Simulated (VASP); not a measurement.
A run of VASP 6.6.1:

INCAR

```
SYSTEM = Be5Au
PREC = Accurate ; ENCUT = 520
EDIFF = 1E-8 ; ISMEAR = -1
SIGMA = 0.05 ; LREAL = Auto
LASPH = .TRUE. ; NELM = 100
ALGO = Fast ; ISIF = 2
LWAVE = .FALSE. ; LCHARG = .FALSE.
GGA = PE ; LEFG = .TRUE.
NBANDS = 60
```

File KPOINTS:

```
regular mesh
0
G
  4 4 4
  0 0 0
```

The input POSCAR:

```
Be5Au
1.0
    6.0970000000      0.0000000000      0.0000000000
    0.0000000000      6.0970000000      0.0000000000
    0.0000000000      0.0000000000      6.0970000000
Be Au
20 4
Direct
    0.6248020875      0.3751979125      0.6248020875
    0.1248020875      0.8751979125      0.6248020875
    0.1248020875      0.3751979125      0.1248020875
    0.6248020875      0.8751979125      0.1248020875
    0.6248020875      0.6248020875      0.3751979125
    0.1248020875      0.1248020875      0.3751979125
    0.1248020875      0.6248020875      0.8751979125
    0.6248020875      0.1248020875      0.8751979125
    0.3751979125      0.3751979125      0.3751979125
    0.8751979125      0.8751979125      0.3751979125
    0.8751979125      0.3751979125      0.8751979125
    0.3751979125      0.8751979125      0.8751979125
    0.3751979125      0.6248020875      0.6248020875
    0.8751979125      0.1248020875      0.6248020875
    0.8751979125      0.6248020875      0.1248020875
    0.3751979125      0.1248020875      0.1248020875
    0.7500000000      0.7500000000      0.7500000000
    0.2500000000      0.2500000000      0.7500000000
    0.2500000000      0.7500000000      0.2500000000
    0.7500000000      0.2500000000      0.2500000000
    0.0000000000      0.0000000000      0.0000000000
    0.5000000000      0.5000000000      0.0000000000
    0.5000000000      0.0000000000      0.5000000000
    0.0000000000      0.5000000000      0.5000000000
```

Potentials or basis: VASP PAW PBE potentials, release 64 (Be, Au).

The run is started by

```bash
$ cat potpaw_PBE.64/Be/POTCAR potpaw_PBE.64/Au/POTCAR > POTCAR
$ mpirun -np 1 vasp_std > vasp.out
```

Hardware: 1 thread of Intel(R) Xeon(R) Platinum 8488C (Sapphire Rapids), with other jobs on the host.

Task: How long does it take, and how much memory?

Result: It took 6.5 min on 1 thread of Intel(R) Xeon(R) Platinum 8488C (Sapphire Rapids) (shared host), peak memory 0.38 GiB. Counts: scf iterations 23, k points 10.
